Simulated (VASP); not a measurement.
# LiHf16Si16O64 (a cell with a defect) in VASP: single point with PBE

Aim: the single point of LiHf16Si16O64 (a cell with a defect) with PBE.

Everything below comes from runs of VASP 6.6.1. Logs are shortened: lines on timing, memory, paths and dates and some standing lists are left out, and cuts for length are marked.

**1. The cell of the first run**

The cell holds a defect, 97 atoms: a = 11.159 Å, b = 11.159 Å, c = 11.159 Å, α = 106.89°, β = 106.89°, γ = 114.77°.

**2. Single point, PBE**

INCAR

```
SYSTEM = LiHf16Si16O64
PREC = Accurate
ENCUT = 520
EDIFF = 1E-6
ISMEAR = -1
SIGMA = 0.01
LREAL = Auto
LASPH = .TRUE.
NELM = 60
ALGO = Normal
ISIF = 2
LWAVE = .FALSE.
LCHARG = .FALSE.
GGA = PE
NELECT = 610.0
NBANDS = 360
```

KPOINTS

```
Automatic mesh
0
G
  1 1 1
  0 0 0
```

POSCAR

```
LiHf16Si16O64
1.0
   -6.6465279200      6.6465279200      6.0147349600
    6.6465279200     -6.6465279200      6.0147349600
    6.6465279200      6.6465279200     -6.0147349600
Hf Si O Li
16 16 64 1
Direct
    0.0004264392     -0.0005971230     -0.0000635993
    0.3737905907      0.1221234361      0.2483376791
   -0.0002241393      0.0000490268      0.4999326213
    0.3752329653      0.1275227136      0.7516000386
   -0.0004291576      0.4994182156      0.0002357793
    0.3745345859      0.6238081440      0.2439044925
   -0.0024638318      0.4984020872      0.4990171507
    0.3760160754      0.6252770785      0.7559633428
    0.5004118191      0.0002518339     -0.0003588376
    0.8745752682      0.1242351796      0.2497919509
    0.5014387831      0.0023223693      0.5008484832
    0.8755740561      0.1252428977      0.7500672145
    0.5003561396      0.4994294363     -0.0000635310
    0.8722876628      0.6245867826      0.2482538034
    0.5074853318      0.4923546346      0.4999467610
    0.8777060929      0.6260408357      0.7515468287
    0.1234520269      0.3729311414      0.2478371583
    0.2496684939      0.2494524133      0.0000419219
    0.1242126279      0.3749064484      0.7493314743
    0.2503278946      0.2512452732      0.5005282549
    0.1246526044      0.8744922865      0.2500366906
    0.2495074876      0.7503161938     -0.0000661903
    0.1253332765      0.8751815724      0.7498500675
    0.2429615663      0.7568388699      0.4999169398
    0.6248655629      0.3726500522      0.2474852607
    0.7502284731      0.2495911704     -0.0000642472
    0.6271751908      0.3749668294      0.7524031220
    0.7500913098      0.2497461141      0.4999347402
    0.6249061846      0.8755836534      0.2505225994
    0.7503563654      0.7501539819     -0.0001755354
    0.6268878632      0.8763765299      0.7520300811
    0.7485863656      0.7495054477      0.4993489971
    0.0678732718      0.1603404831      0.4075543429
    0.0353564586      0.3785351095      0.3417931694
    0.0345636550      0.1914222742      0.1575846191
    0.2518588367      0.1595595546      0.0925247603
    0.3426776845      0.2478753845      0.4096762692
    0.3076181051      0.4657894345      0.3449738924
    0.1252810338      0.4646088093      0.1568808037
    0.3411613054      0.4324965571      0.0927512646
    0.0675213729      0.1595109309      0.9079406112
    0.0343523077      0.3769865776      0.8417989428
    0.0336975432      0.1924836993      0.6573006167
    0.2520716614      0.1619706936      0.5937528143
    0.3406415579      0.2492920106      0.9084253863
    0.3073436876      0.4656776959      0.8425668347
    0.1251480439      0.4671015307      0.6581356633
    0.3416134571      0.4347738867      0.5909872196
    0.0624764704      0.6617179443      0.4094757725
    0.0342927092      0.8770495739      0.3420959903
    0.0341263436      0.6918149706      0.1584159413
    0.2516333338      0.6599338405      0.0919518105
    0.3367867658      0.7448545651      0.4105233810
    0.3074550531      0.9632924440      0.3412123848
    0.1238415015      0.9651929070      0.1580115871
    0.3402754916      0.9323895127      0.0915766017
    0.0674330486      0.6595528078      0.9083048017
    0.0346272358      0.8759512657      0.8418719804
    0.0365333448      0.6923822182      0.6586343543
    0.2549352672      0.6629972165      0.5892895053
    0.3398886448      0.7481857095      0.9079193030
    0.3080072659      0.9656892945      0.8414554852
    0.1227644613      0.9655704613      0.6578179040
    0.3380615748      0.9373288532      0.5903561135
    0.5673640003      0.1591507333      0.4077259143
    0.5343935893      0.3738740621      0.3399257098
    0.5336839919      0.1905695814      0.1562060736
    0.7516983803      0.1588517573      0.0918527973
    0.8411146301      0.2489133081      0.4082236310
    0.8066281032      0.4637551552      0.3410207034
    0.6225161508      0.4642558418      0.1568131566
    0.8408820200      0.4322450624      0.0925000530
    0.5675818310      0.1589295271      0.9073522245
    0.5355929842      0.3773225746      0.8430971444
    0.5360553422      0.1932091288      0.6588597028
    0.7509151244      0.1587360222      0.5916654236
    0.8409703041      0.2481227802      0.9080195670
    0.8092532451      0.4661344426      0.8436654670
    0.6259504612      0.4654373943      0.6599672839
    0.8406872376      0.4324770921      0.5921324020
    0.5650649311      0.6582417419      0.4089009965
    0.5327356651      0.8746778209      0.3417387272
    0.5341156398      0.6924537967      0.1572862125
    0.7505504625      0.6592046579      0.0914650746
    0.8378696167      0.7477517352      0.4061393644
    0.8073321638      0.9660955661      0.3425328830
    0.6228291041      0.9654360891      0.1580474073
    0.8402794160      0.9322968439      0.0918933907
    0.5673099131      0.6586294444      0.9071174655
    0.5352090240      0.8745328047      0.8429824303
    0.5339913742      0.6922017694      0.6548671633
    0.7519552416      0.6571763754      0.5902271626
    0.8402413494      0.7479329585      0.9073387643
    0.8084046908      0.9652294570      0.8422554394
    0.6212882712      0.9645100299      0.6581127681
    0.8394647829      0.9319669306      0.5922855685
    0.3666434576      0.6332121231      0.4998985504
```

Potentials or basis: VASP PAW PBE potentials, release 64 (Hf_pv, Si, O, Li_sv).

Command:

```console
cat potpaw_PBE.64/Hf_pv/POTCAR potpaw_PBE.64/Si/POTCAR potpaw_PBE.64/O/POTCAR potpaw_PBE.64/Li_sv/POTCAR > POTCAR
mpirun -np 1 vasp_gam > vasp.out
```

OUTCAR:

```text
SYSTEM = LiHf16Si16O64
   PREC = Accurate
   ENCUT = 520
   EDIFF = 1E-6
   ISMEAR = -1
   LREAL = Auto
   LASPH = .TRUE.
   NELM = 60
   ISIF = 2
   GGA = PE
   NELECT = 610.0

 ion  position               nearest neighbor table
   1  0.000  0.999  1.000-  94 2.14  35 2.14  55 2.14  58 2.14  36 2.27  93 2.28  41 2.28  88 2.28
                            18 3.00  30 3.00  16 3.64   2 3.64  10 3.65  12 3.65
   2  0.374  0.122  0.248-  56 2.12  36 2.14  65 2.14  37 2.15  55 2.26  54 2.28  66 2.28  67 2.28
                            21 3.00  25 3.02  15 3.58  11 3.63   1 3.64   9 3.64
   3  1.000  0.000  0.500-  50 2.14  63 2.14  43 2.14  86 2.14  44 2.28  85 2.28  96 2.29  33 2.29
                            32 3.01  20 3.01  10 3.64  12 3.64   4 3.65  14 3.65
   4  0.375  0.128  0.752-  45 2.12  64 2.13  44 2.14  73 2.14  74 2.26  62 2.28  63 2.28  75 2.29
                            27 3.00  23 3.01  13 3.61   3 3.65   9 3.65  11 3.67
   5  1.000  0.499  0.000-  78 2.12  42 2.14  51 2.14  39 2.14  72 2.27  77 2.27  57 2.28  52 2.28
                            26 3.00  22 3.01   6 3.63  16 3.64  12 3.64  14 3.65
   6  0.375  0.624  0.244-  40 2.10  52 2.10  81 2.17  53 2.22  83 2.23  82 2.26  39 2.26  38 2.34
                            97 2.86  29 2.98  17 3.04  13 3.60   5 3.63  11 3.70  15 3.78
   7  0.998  0.498  0.499-  70 2.13  59 2.14  34 2.14  47 2.15  69 2.26  80 2.26  49 2.28  60 2.34
                            28 2.99  24 3.03  16 3.63  10 3.65  14 3.67   8 3.70
   8  0.376  0.625  0.756-  89 2.10  61 2.10  48 2.17  60 2.22  46 2.23  47 2.26  90 2.26  91 2.34
                            97 2.86  19 2.98  31 3.04  13 3.60   9 3.63   7 3.70  15 3.78
   9  0.500  0.000  1.000-  67 2.12  87 2.14  62 2.14  90 2.15  73 2.27  68 2.27  56 2.28  61 2.28
[... 87 lines left out ...]
  89  0.567  0.659  0.907-  30 1.64   8 2.10  13 2.28
  90  0.535  0.875  0.843-  31 1.64   9 2.15   8 2.26
  91  0.534  0.692  0.655-  31 1.66  97 1.83  15 2.23   8 2.34
  92  0.752  0.657  0.590-  32 1.65  16 2.15  15 2.23
  93  0.840  0.748  0.907-  30 1.64  16 2.14   1 2.28
  94  0.808  0.965  0.842-  31 1.63   1 2.14  12 2.28
  95  0.621  0.965  0.658-  31 1.64  11 2.14  12 2.30
  96  0.839  0.932  0.592-  32 1.64  12 2.14   3 2.29
  97  0.367  0.633  0.500-  91 1.83  38 1.83  53 1.88  60 1.88  24 2.32  15 2.65  17 2.82  31 2.82
                             6 2.86   8 2.86

  LATTYP: Found a body centered tetragonal cell.
 ALAT       =    13.2930558400
 C/A-ratio  =     0.9049439094

  Lattice vectors:

 A1 = (  -6.6465279200,   6.6465279200,   6.0147349600)
 A2 = (   6.6465279200,  -6.6465279200,   6.0147349600)
 A3 = (   6.6465279200,   6.6465279200,  -6.0147349600)

Analysis of symmetry for initial positions (statically):
=====================================================================
 Subroutine PRICEL returns:
 Original cell was already a primitive cell.

 Routine SETGRP: Setting up the symmetry group for a
 body centered tetragonal supercell.

 Subroutine GETGRP returns: Found  1 space group operations
 (whereof  1 operations were pure point group operations)
 out of a pool of 16 trial point group operations.

The static configuration has the point symmetry C_1 .
[... 295 lines left out ...]
   EFERMI_NEDOS =   21; number of points for ismear=-14 and -15
   IALGO  =     38    algorithm
   IMIX   =      4    mixing-type and parameters
     AMIX     =   0.40;   BMIX     =  1.00
     AMIX_MAG =   1.60;   BMIX_MAG =  1.00
  volume/ion in A,a.u.               =      10.96        73.94
  Fermi-wavevector in a.u.,A,eV,Ry     =   1.360492  2.570957 25.183555  1.850939
  Thomas-Fermi vector in A             =   2.487150
   LORBIT       =      0    0 simple, 1 ext, 2 COOP (PROOUT), +10 PAW based schemes
   GGA     = PE    functional components
   LHFCALC =     F    Hartree Fock is set to
   AEXX    =    0.0000 exact exchange contribution
   IVDW    =     0    specifies the selected vdW correction
   LEPSILON=     F    determine dielectric tensor
   LRPA    =     F    only Hartree local field effects (RPA)
 non-spin polarized calculation
  energy-cutoff  :      520.00
  volume of cell :     1062.84
 maximum number of plane-waves:     14334
 NGX is ok and might be reduce to    84
   NGX = 41   NGY = 41   NGZ = 41

 number of electron     610.0000076 magnetization

 Free energy of the ion-electron system (eV)
  ---------------------------------------------------
  ext. energy  EPLUGINS =         0.00000000
  ---------------------------------------------------
  free energy    TOTEN  =      -877.39362467 eV

  energy without entropy =     -877.39362467  energy(sigma->0) =     -877.39362467

 E-fermi :   3.4052     XC(G=0): -10.9506

 val. band max:        3.1070993322   @ k =   0.0000   0.0000   0.0000
 cond. band min:       8.2837829813   @ k =   0.0000   0.0000   0.0000
 fundamental gap:      5.1766836491
 Fermi energy:         3.4052269602

 k-point     1 :       0.0000    0.0000    0.0000
  band No.  band energies     occupation
      1     -39.7675      2.00000
      2     -26.4827      2.00000
      3     -26.4464      2.00000
      4     -26.4315      2.00000
      5     -26.4249      2.00000
      6     -26.4015      2.00000
[... 309 lines left out ...]
    316       8.7497      0.00000
    317       8.7945      0.00000
 [bands above 317 left out]

------------------------ aborting loop because EDIFF is reached ----------------------------------------

  FORCE on cell =-STRESS in cart. coord.  units (eV):
  Direction    XX          YY          ZZ          XY          YZ          ZX
  --------------------------------------------------------------------------------------
  -------------------------------------------------------------------------------------
  Total      -14.5545364    -14.5411760    -14.9386068     -0.7031085      0.2967450      0.2927809
  in kB      -21.9403124    -21.9201721    -22.5192813     -1.0599046      0.4473299      0.4413541
  external PRESSURE =     -22.1265886 kB  Pullay stress =       0.0000000 kB

 VOLUME and BASIS-vectors are now :
 -----------------------------------------------------------------------------
  energy-cutoff  :      520.00
  volume of cell :     1062.84
      direct lattice vectors                 reciprocal lattice vectors
    -6.646527920  6.646527920  6.014734960     0.000000000  0.075227247  0.083129182
     6.646527920 -6.646527920  6.014734960     0.075227247  0.000000000  0.083129182
     6.646527920  6.646527920 -6.014734960     0.075227247  0.075227247  0.000000000

 POSITION                                       TOTAL-FORCE (eV/Angst)
 -----------------------------------------------------------------------------------
     13.28583      0.00638     -0.00064         0.001644     -0.002115     -0.001254
     -0.02213      3.32330      1.48911        -0.010414     -0.001908     -0.003358
     -3.32190      9.96753      3.00672         0.003089     -0.002554     -0.000520
      3.34912      6.64194     -1.49673         0.000380     -0.005859     -0.001436
     -3.32271      3.32585      9.01460        -0.002072     -0.008715     -0.003306
      3.27792     -0.03569      4.53775        -0.042277     -0.028854      0.026750
[... 89 lines left out ...]
      4.55146      3.32182      7.09225         0.127337     -0.000730      0.127578
      5.09435      1.55083      3.00711        -0.009616      0.010997     -0.001895
 -----------------------------------------------------------------------------------
    total drift:                               -0.015169      0.005374     -0.000854

  FREE ENERGIE OF THE ION-ELECTRON SYSTEM (eV)
  ---------------------------------------------------
  free  energy   TOTEN  =      -877.3936246719 eV

  energy  without entropy=     -877.3936246719  energy(sigma->0) =     -877.39362467
```

Run time: 23 min. Hardware: 1 thread of Intel Xeon Platinum 8375C at 2.90GHz (Ice Lake), shared host; peak memory 1.3 GiB.

What came out:

- Free energy: -877.3936 eV
- Largest force: 0.197 eV/Å

Forces on the atoms (eV/Å):
```
Hf   0.002 -0.002 -0.001
Hf  -0.010 -0.002 -0.003
Hf   0.003 -0.003 -0.001
Hf   0.000 -0.006 -0.001
Hf  -0.002 -0.009 -0.003
Hf  -0.042 -0.029  0.027
Hf   0.010 -0.017 -0.021
Hf   0.029  0.040 -0.026
Hf   0.008  0.001  0.002
Hf  -0.006  0.002 -0.006
Hf   0.016 -0.007  0.018
Hf  -0.001  0.007  0.007
Hf  -0.007  0.007  0.003
Hf   0.007  0.003  0.001
Hf  -0.046  0.045 -0.001
Hf   0.000  0.010  0.003
Si  -0.009 -0.001 -0.002
Si   0.005 -0.003 -0.004
Si   0.000  0.003  0.005
Si  -0.007  0.004 -0.001
Si   0.000  0.000  0.004
Si  -0.001  0.001 -0.001
Si  -0.003 -0.002 -0.005
Si   0.008 -0.008  0.001
Si   0.005  0.000 -0.001
Si  -0.002  0.001  0.001
Si   0.002 -0.004  0.002
Si   0.000  0.001  0.001
Si  -0.003  0.001 -0.002
Si  -0.003 -0.002  0.000
Si  -0.001  0.011  0.003
Si  -0.001  0.008  0.001
O    0.001 -0.130 -0.131
O    0.131  0.000 -0.126
O   -0.130  0.000 -0.130
O   -0.003  0.127 -0.133
O   -0.107  0.001  0.139
O   -0.034  0.089  0.098
O    0.003 -0.121  0.136
O    0.134 -0.003  0.132
O    0.001 -0.126 -0.130
O    0.127  0.001 -0.131
O   -0.125  0.001 -0.131
O    0.001  0.126 -0.128
O   -0.130  0.001  0.136
O    0.000  0.113  0.139
O    0.000 -0.118  0.136
O    0.122  0.003  0.122
O   -0.008 -0.136 -0.133
O    0.127  0.001 -0.127
O   -0.125 -0.001 -0.130
O   -0.003  0.135 -0.130
O   -0.102 -0.013  0.126
O    0.002  0.126  0.131
O   -0.002 -0.124  0.135
O    0.134  0.000  0.132
O    0.000 -0.134 -0.131
O    0.125  0.002 -0.135
O   -0.123 -0.001 -0.131
O    0.013  0.106 -0.124
O   -0.136  0.002  0.130
O    0.002  0.126  0.131
O   -0.001 -0.126  0.128
O    0.135  0.010  0.135
O   -0.003 -0.119 -0.137
O    0.145  0.008 -0.131
O   -0.134  0.000 -0.128
O    0.001  0.124 -0.133
O   -0.123  0.000  0.138
O    0.002  0.132  0.128
O    0.002 -0.129  0.133
O    0.120 -0.001  0.131
O    0.003 -0.121 -0.135
O    0.127 -0.002 -0.134
O   -0.136 -0.002 -0.129
O    0.000  0.121 -0.139
O   -0.123 -0.001  0.132
O   -0.001  0.133  0.129
O   -0.008 -0.145  0.132
O    0.120  0.002  0.134
O   -0.003 -0.124 -0.125
O    0.120  0.000 -0.135
O   -0.113  0.000 -0.139
O    0.000  0.128 -0.138
O   -0.127 -0.001  0.130
O   -0.001  0.127  0.132
O    0.001 -0.128  0.131
O    0.127  0.000  0.132
O    0.004 -0.135 -0.131
O    0.122 -0.003 -0.137
O   -0.089  0.035 -0.096
O   -0.001  0.105 -0.138
O   -0.124  0.003  0.135
O    0.001  0.128  0.128
O   -0.003 -0.133  0.127
O    0.127 -0.001  0.128
Li  -0.010  0.011 -0.002
```

Caveat: the k points lie up to 0.70 Å⁻¹ apart; the cell carries a net charge on a neutralising background, which shifts energy and pressure; the cell is charged against a uniform background, so pressure and absolute levels hang on convention; the cutoff is under 1.25 times the usual one of these potentials, so pressure, stress and relaxed cells hold a basis-set (Pulay) error; spin-orbit coupling is left out, which moves the levels of the heavy elements.
